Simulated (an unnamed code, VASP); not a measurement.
# Te2Mo in two plane-wave programs, part 2 of 2

Wanted: the spread between two codes on one cell, functional and k mesh. Of the first pair: The structure shown is the start of the unnamed-code relaxation below; VASP solves that cell, so the two are compared at the walk's first step.

VASP 6.6.1 and the unnamed code.

So far. Step 4 (Differences): The forces differ by 30 meV/Å r.m.s., which is 17.4 % of the r.m.s. force of 0.175 eV/Å (both taken over all components). Step 5 (unnamed code: relaxation, LDA): This is the run of step 2 again, met here at its other cell.

## (6) VASP: single point, LDA, cell relaxed in part, pair 2

Level of this step: LDA, no spin polarisation; plane waves and PAW (Mo_sv, Te) (VASP).

The same cell, functional (in two slightly different forms), mesh and smearing now go to VASP, with its own data sets.

INCAR

```
SYSTEM = Te2Mo
PREC = Accurate
ENCUT = 500
EDIFF = 1E-06
NELM = 120
ISMEAR = 0
SIGMA = 0.02
LREAL = .FALSE.
ALGO = Normal
GGA = CA
NBANDS = 32
LASPH = .TRUE.
LORBIT = 11
LWAVE = .FALSE.
LCHARG = .FALSE.
ISIF = 2
GGA_COMPAT = .FALSE.
EFERMI = MIDGAP
KPAR = 2
```

POSCAR

```
Te2Mo
1.0
    3.4262279884      0.0000000000      0.0000000000
   -1.7131139942      2.9672004771      0.0000000000
    0.0000000000      0.0000000000     13.3069708949
Mo Te
2 4
Direct
    0.3333333333      0.6666666667      0.2500000000
    0.6666666667      0.3333333333      0.7500000000
    0.3333333333      0.6666666667      0.6145012744
    0.6666666667      0.3333333333      0.1145012744
    0.3333333333      0.6666666667      0.8854987256
    0.6666666667      0.3333333333      0.3854987256
```

KPOINTS

```
Automatic mesh
0
Gamma
9 9 2
0 0 0
```

Potentials, in the order of the species: Mo_sv and Te (LDA family, release 64).

Launch:

```bash
mpirun -np 2 vasp_std
```

Numbers of over 12 decimals in the logs are rounded to 6 here.

The program printed:

```text
[... set-up lines as in an earlier step ...]
 entering main loop
       N       E                     dE             d eps       ncg     rms          rms(c)
DAV:   1     0.423978579420E+03    0.42398E+03   -0.26729E+04  1728   0.143E+03
DAV:   2    -0.174595518135E+02   -0.44144E+03   -0.43098E+03  1856   0.359E+02
DAV:   3    -0.419224876596E+02   -0.24463E+02   -0.24170E+02  1952   0.713E+01
DAV:   4    -0.424819299940E+02   -0.55944E+00   -0.55773E+00  1792   0.109E+01
[...]
DAV:  13    -0.411773558318E+02    0.76655E-04   -0.23858E-04  1960   0.894E-02    0.879E-02
DAV:  14    -0.411773534461E+02    0.23857E-05   -0.13404E-05  1688   0.164E-02    0.533E-02
DAV:  15    -0.411773533150E+02    0.13110E-06   -0.92811E-07  1096   0.484E-03
   1 F= -.41177353E+02 E0= -.41177353E+02  d E =-.173444E-50
```

Hardware: 2 MPI ranks of Intel Xeon Platinum 8259CL at 2.50GHz (Skylake/Cascade Lake), shared host.

Parts of OUTCAR (step 6):

```text
  Total        3.0612959      3.0612959      3.2218098      0.0000000      0.0000000      0.0000000
  in kB       36.2554693     36.2554693     38.1564640      0.0000000      0.0000000      0.0000000
  external PRESSURE =      36.8891342 kB  Pullay stress =       0.0000000 kB

 POSITION                                       TOTAL-FORCE (eV/Angst)
 -----------------------------------------------------------------------------------
     -0.00000      1.97813      3.32674         0.000000      0.000000      0.000000
      1.71311      0.98907      9.98023        -0.000000     -0.000000      0.000000
     -0.00000      1.97813      8.17715         0.000000     -0.000000     -0.061246
      1.71311      0.98907      1.52367        -0.000000      0.000000     -0.061246
     -0.00000      1.97813     11.78331        -0.000000      0.000000      0.061246
      1.71311      0.98907      5.12982        -0.000000      0.000000      0.061246
 -----------------------------------------------------------------------------------
    total drift:                               -0.000000      0.000000     -0.000000

  FREE ENERGIE OF THE ION-ELECTRON SYSTEM (eV)
  ---------------------------------------------------
  free  energy   TOTEN  =       -41.1773533150 eV

  energy  without entropy=      -41.1773533150  energy(sigma->0) =      -41.17735332

[... 1 part as in an earlier step ...]

[... 2 further parts left out ...]
[key lines of the parts left out:]
E-fermi :   9.8670
```

The run ends at a pressure of 3.69 GPa, with forces up to 0.061 eV/Å.

## (7) Comparison

What differs besides the data sets and the points named for the pairs above, as far as they apply: the data sets hold 92 valence electrons in the unnamed code (on its PAW soft_1 files) and 52 in VASP; the cutoff is 420 eV in the unnamed code and 500 eV in VASP; the unnamed code's pressure holds a Pulay correction, VASP's none. Total energies have different zeros and are not compared.

Both answers:

```
              quantity  unnamed  VASP  difference
        pressure (GPa)    3.40   3.69       -0.29
gap on the k mesh (eV)   0.449  0.419      +0.030
```

Forces (eV/Å; atoms numbered as in POSCAR):

```
atom      unnamed x, y, z          VASP x, y, z
 Mo1  0.000, 0.000, 0.000   0.000, 0.000, 0.000
 Mo2  0.000, 0.000, 0.000   0.000, 0.000, 0.000
 Te3  0.000, 0.000, 0.000  0.000, 0.000, -0.061
 Te4  0.000, 0.000, 0.000  0.000, 0.000, -0.061
 Te5  0.000, 0.000, 0.000   0.000, 0.000, 0.061
 Te6  0.000, 0.000, 0.000   0.000, 0.000, 0.061
```

The forces differ by 29 meV/Å r.m.s., where the r.m.s. force is 0.000 eV/Å in the unnamed code and 0.029 eV/Å in VASP: the atoms lie near their places of rest in the unnamed code, so a percentage would say little (all taken over all components). A gap on the mesh is an upper bound, since the band edges may lie between its points.

## (8) the unnamed code: relaxation, LDA

The two programs are compared at the cell with which this relaxation starts, whose forces are those of its first step. The cell compared in this pair holds 142.48 Å³, against 135.28 Å³ for the pair before.

The structure compared here is the start of the unnamed-code relaxation; VASP solves that cell, so the two are compared at the walk's first step.

input.yaml

```yaml
crystal:
  lattice:
    - [3.4933543553, 0.0, 0.0]
    - [-1.7466771776, 3.0253336161, 0.0]
    - [0.0, 0.0, 13.4813623617]
  atoms:
    - { symbol: Mo, position: [0.3333333333, 0.6666666667, 0.25] }
    - { symbol: Mo, position: [0.6666666667, 0.3333333333, 0.75] }
    - { symbol: Te, position: [0.3333333333, 0.6666666667, 0.6115101723] }
    - { symbol: Te, position: [0.6666666667, 0.3333333333, 0.1115101723] }
    - { symbol: Te, position: [0.3333333333, 0.6666666667, 0.8884898277] }
    - { symbol: Te, position: [0.6666666667, 0.3333333333, 0.3884898277] }
kpoints:
  mp_grid: { grid: [9, 9, 2] }
hamiltonian:
  xc: lda
  pseudopotentials: { kind: paw, paw: { folder: soft_1 }, xc_functional: pbe }
scf:
  occupations: { method: gaussian, width: 0.02 }
output:
  forces: true
  stress: true
  eigenvalues: true
relax:
  adjacent_minimum: "off"
  f_tol: 0.001
  max_steps: 60
  cell: { stress_tol: 0.01, fix: [volume] }
```

Launch:

```bash
dft run input.yaml --threads 8 --pin off --max-ram 16384MiB --backend cpu --events-out ev --progress --plain --runs-dir out
```

The program printed:

```text
[...]
Crystal: 6 atoms, lattice volume = 142.479 Å³
Basis set: ecut = 420 eV, 2787 PW (Γ)
Bands: 56, of which v1, the nominal top of the filled ones, is band 46 counted from 1 (45 counted from 0)
Symmetry: 24 space group operations
[...]
k-points: 24 of 162
[...]
- [3.466751, -2.864761786777987e-11, 0.0]
    - [-1.733375, 3.002294, 0.0]
    - [0.0, 0.0, 13.689068]
  atoms:
    - { symbol: Mo, position: [0.333333, 0.666667, 0.250000] }
    - { symbol: Mo, position: [0.666667, 0.333333, 0.750000] }
    - { symbol: Te, position: [0.333333, 0.666667, 0.618725] }
    - { symbol: Te, position: [0.666667, 0.333333, 0.118725] }
    - { symbol: Te, position: [0.333333, 0.666667, 0.881275] }
    - { symbol: Te, position: [0.666667, 0.333333, 0.381275] }
[key lines of the parts left out:]
SCF converged after 10 iterations
Free energy (F): -36996.606046 eV
Fermi energy:    13.403641 eV
P = ⅓ Tr σ = 0.4205 GPa (4.205 kbar)
```

Wall time 21 s (8 threads of Arm Neoverse N1, shared host); peak memory 0.69 GiB.

## (9) VASP: single point, LDA, start cell, pair 3

The same cell, functional (in two slightly different forms), mesh and smearing now go to VASP, with its own data sets.

INCAR, as its differences from that of step 6:

```diff
@@ -2,3 +2,3 @@
 PREC = Accurate
-ENCUT = 500
+ENCUT = 400
 EDIFF = 1E-06
```

POSCAR

```
Te2Mo
1.0
    3.4933540000      0.0000000000      0.0000000000
   -1.7466770000      3.0253340000      0.0000000000
    0.0000000000      0.0000000000     13.4813620000
Mo Te
2 4
Direct
    0.3333332782      0.6666665565      0.2500000371
    0.6666667218      0.3333334435      0.7500000371
    0.3333332782      0.6666665565      0.6115101723
    0.6666667218      0.3333334435      0.1115101723
    0.3333332782      0.6666665565      0.8884898277
    0.6666667218      0.3333334435      0.3884898277
```

KPOINTS is that of step 6.

Launch:

```bash
mpirun -np 2 vasp_std
```

The program printed:

```text
[... set-up lines as in an earlier step ...]
 entering main loop
       N       E                     dE             d eps       ncg     rms          rms(c)
DAV:   1     0.346205428076E+03    0.34621E+03   -0.23932E+04  1840   0.119E+03
DAV:   2    -0.217375309777E+02   -0.36794E+03   -0.35880E+03  1944   0.320E+02
DAV:   3    -0.420005221445E+02   -0.20263E+02   -0.19938E+02  1888   0.625E+01
DAV:   4    -0.425145939473E+02   -0.51407E+00   -0.51275E+00  1872   0.994E+00
[...]
DAV:  13    -0.410674312082E+02    0.67149E-04   -0.15855E-04  1968   0.720E-02    0.107E-01
DAV:  14    -0.410674246507E+02    0.65575E-05   -0.18761E-05  1752   0.178E-02    0.560E-02
DAV:  15    -0.410674238589E+02    0.79179E-06   -0.11012E-06  1128   0.577E-03
   1 F= -.41067424E+02 E0= -.41067424E+02  d E =-.831573E-59
```

Parts of OUTCAR (step 9):

```text
  Total       -3.2120340     -3.2120354     -5.8650107      0.0000000      0.0000000      0.0000000
  in kB      -36.1194405    -36.1194570    -65.9522616      0.0000000      0.0000000      0.0000000
  external PRESSURE =     -46.0637197 kB  Pullay stress =       0.0000000 kB

 POSITION                                       TOTAL-FORCE (eV/Angst)
 -----------------------------------------------------------------------------------
     -0.00000      2.01689      3.37034         0.000000     -0.000000      0.000000
      1.74668      1.00844     10.11102        -0.000000      0.000000      0.000000
     -0.00000      2.01689      8.24399         0.000000      0.000000      1.106434
      1.74668      1.00844      1.50331        -0.000000      0.000000      1.106434
     -0.00000      2.01689     11.97805         0.000000     -0.000000     -1.106434
      1.74668      1.00844      5.23737         0.000000      0.000000     -1.106434
 -----------------------------------------------------------------------------------
    total drift:                                0.000000      0.000127     -0.000746

  FREE ENERGIE OF THE ION-ELECTRON SYSTEM (eV)
  ---------------------------------------------------
  free  energy   TOTEN  =       -41.0674238589 eV

  energy  without entropy=      -41.0674238589  energy(sigma->0) =      -41.06742386

[... 1 part as in an earlier step ...]

[... 2 further parts left out ...]
[key lines of the parts left out:]
E-fermi :   9.0781
```

The run ends at a pressure of -4.61 GPa, with forces up to 1.1 eV/Å.

## (10) Comparison

What differs besides the data sets and the points named for the pairs above, as far as they apply: the data sets hold 92 valence electrons in the unnamed code (on its PAW soft_1 files) and 52 in VASP. Total energies have different zeros and are not compared.

Forces (eV/Å; atoms numbered as in POSCAR):

```
atom       unnamed x, y, z          VASP x, y, z
 Mo1   0.000, 0.000, 0.000   0.000, 0.000, 0.000
 Mo2   0.000, 0.000, 0.000   0.000, 0.000, 0.000
 Te3   0.000, 0.000, 1.155   0.000, 0.000, 1.106
 Te4   0.000, 0.000, 1.155   0.000, 0.000, 1.106
 Te5  0.000, 0.000, -1.155  0.000, 0.000, -1.106
 Te6  0.000, 0.000, -1.155  0.000, 0.000, -1.106
```

The forces differ by 23 meV/Å r.m.s., which is 4.4 % of the r.m.s. force of 0.522 eV/Å (both taken over all components).

## (11) Outcome

```
r.m.s. force difference (single point, LDA, start cell, pair 1)           : 30 meV/Å
r.m.s. force difference (single point, LDA, cell relaxed in part, pair 2) : 29 meV/Å
r.m.s. force difference (single point, LDA, start cell, pair 3)           : 4.4 % of the r.m.s. force
```

The r.m.s. force difference is 30 meV/Å (single point, LDA, start cell, pair 1), beyond the 12 meV/Å picked in this series as the mark of a large difference. The data sets hold unlike numbers of valence electrons (92 in the unnamed code and 52 in VASP), so part of the differences may come from the potentials. What causes the difference of the single point, LDA, start cell, pair 1 pair stays open here. What causes the difference of the single point, LDA, cell relaxed in part, pair 2 pair stays open here. What causes the difference of the single point, LDA, start cell, pair 3 pair stays open here. 1 further pair of this series is not shown here. How closely two codes agree says nothing of how well the functional describes the real material.

[Lines on the potential files, build, host, timing and source positions are cut from VASP's logs without a mark.]

[Logs are printed without paths, hosts, clocks, repeated set-up lines and the standing remarks that a program may print on its own settings, such as how far it seeks lower states.]

[Hosts, paths, dates, database ids (printed as entryN), source tags and the programs' standing remarks are cut or masked in the printed files.]

[VASP runs that did not converge can be left out without a line of their own.]
